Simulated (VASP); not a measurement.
TiAu: equation of state with r2SCAN

Crystal: TiAu.

```
Au Ti
1.0
     3.02305    0.00000    0.00000
    -1.51153    2.61804    0.00000
     0.00000    0.00000    4.38930
Au Ti
1 1
Direct
  0.33333 0.66667 0.50000
  0.00000 0.00000 0.00000
```

Measurements of this composition are mostly on another form, of space group No. 51.

| Item | Value |
| --- | --- |
| Program | VASP 6.6.1 |
| Task | equation of state |
| Functional | r2SCAN |
| Potentials or basis | VASP PAW PBE potentials, release 64 (Au, Ti_sv) |
| Cutoff | 520 eV |
| k mesh | 8 × 8 × 6 |
| Occupations | fermi-dirac, width 0.05 eV |
| Spin | no spin polarisation |
| Ladder | gaps |
| Further INCAR settings | ALGO = Normal; EDIFF = 1e-07 |

| Quantity | Value |
| --- | --- |
| Equilibrium volume | 17.37 Å³/atom |
| Bulk modulus at fixed shape and positions | 139 GPa |
| Pressure derivative of the bulk modulus | 4.7 (rough: it moves with the points fitted) |

Energy against volume, from the lowest point:
```tsv
volume (Å³/atom)	energy (meV/atom)
16.675	13.27
17.022	3.24
17.370	0.00
17.717	2.82
18.064	11.05
```

All runs of the series together: 9.2 min on 1 thread of AMD EPYC 9R14 (Zen 4) (shared host).

Caveat: the cell was scaled at fixed shape and fractional positions, which overstates the stiffness of a crystal with free parameters, most of all of layers and chains; the PAW data sets were made with another functional, which shifts forces and pressure a little. The run has no spin-orbit coupling, so splittings on Au are missing.
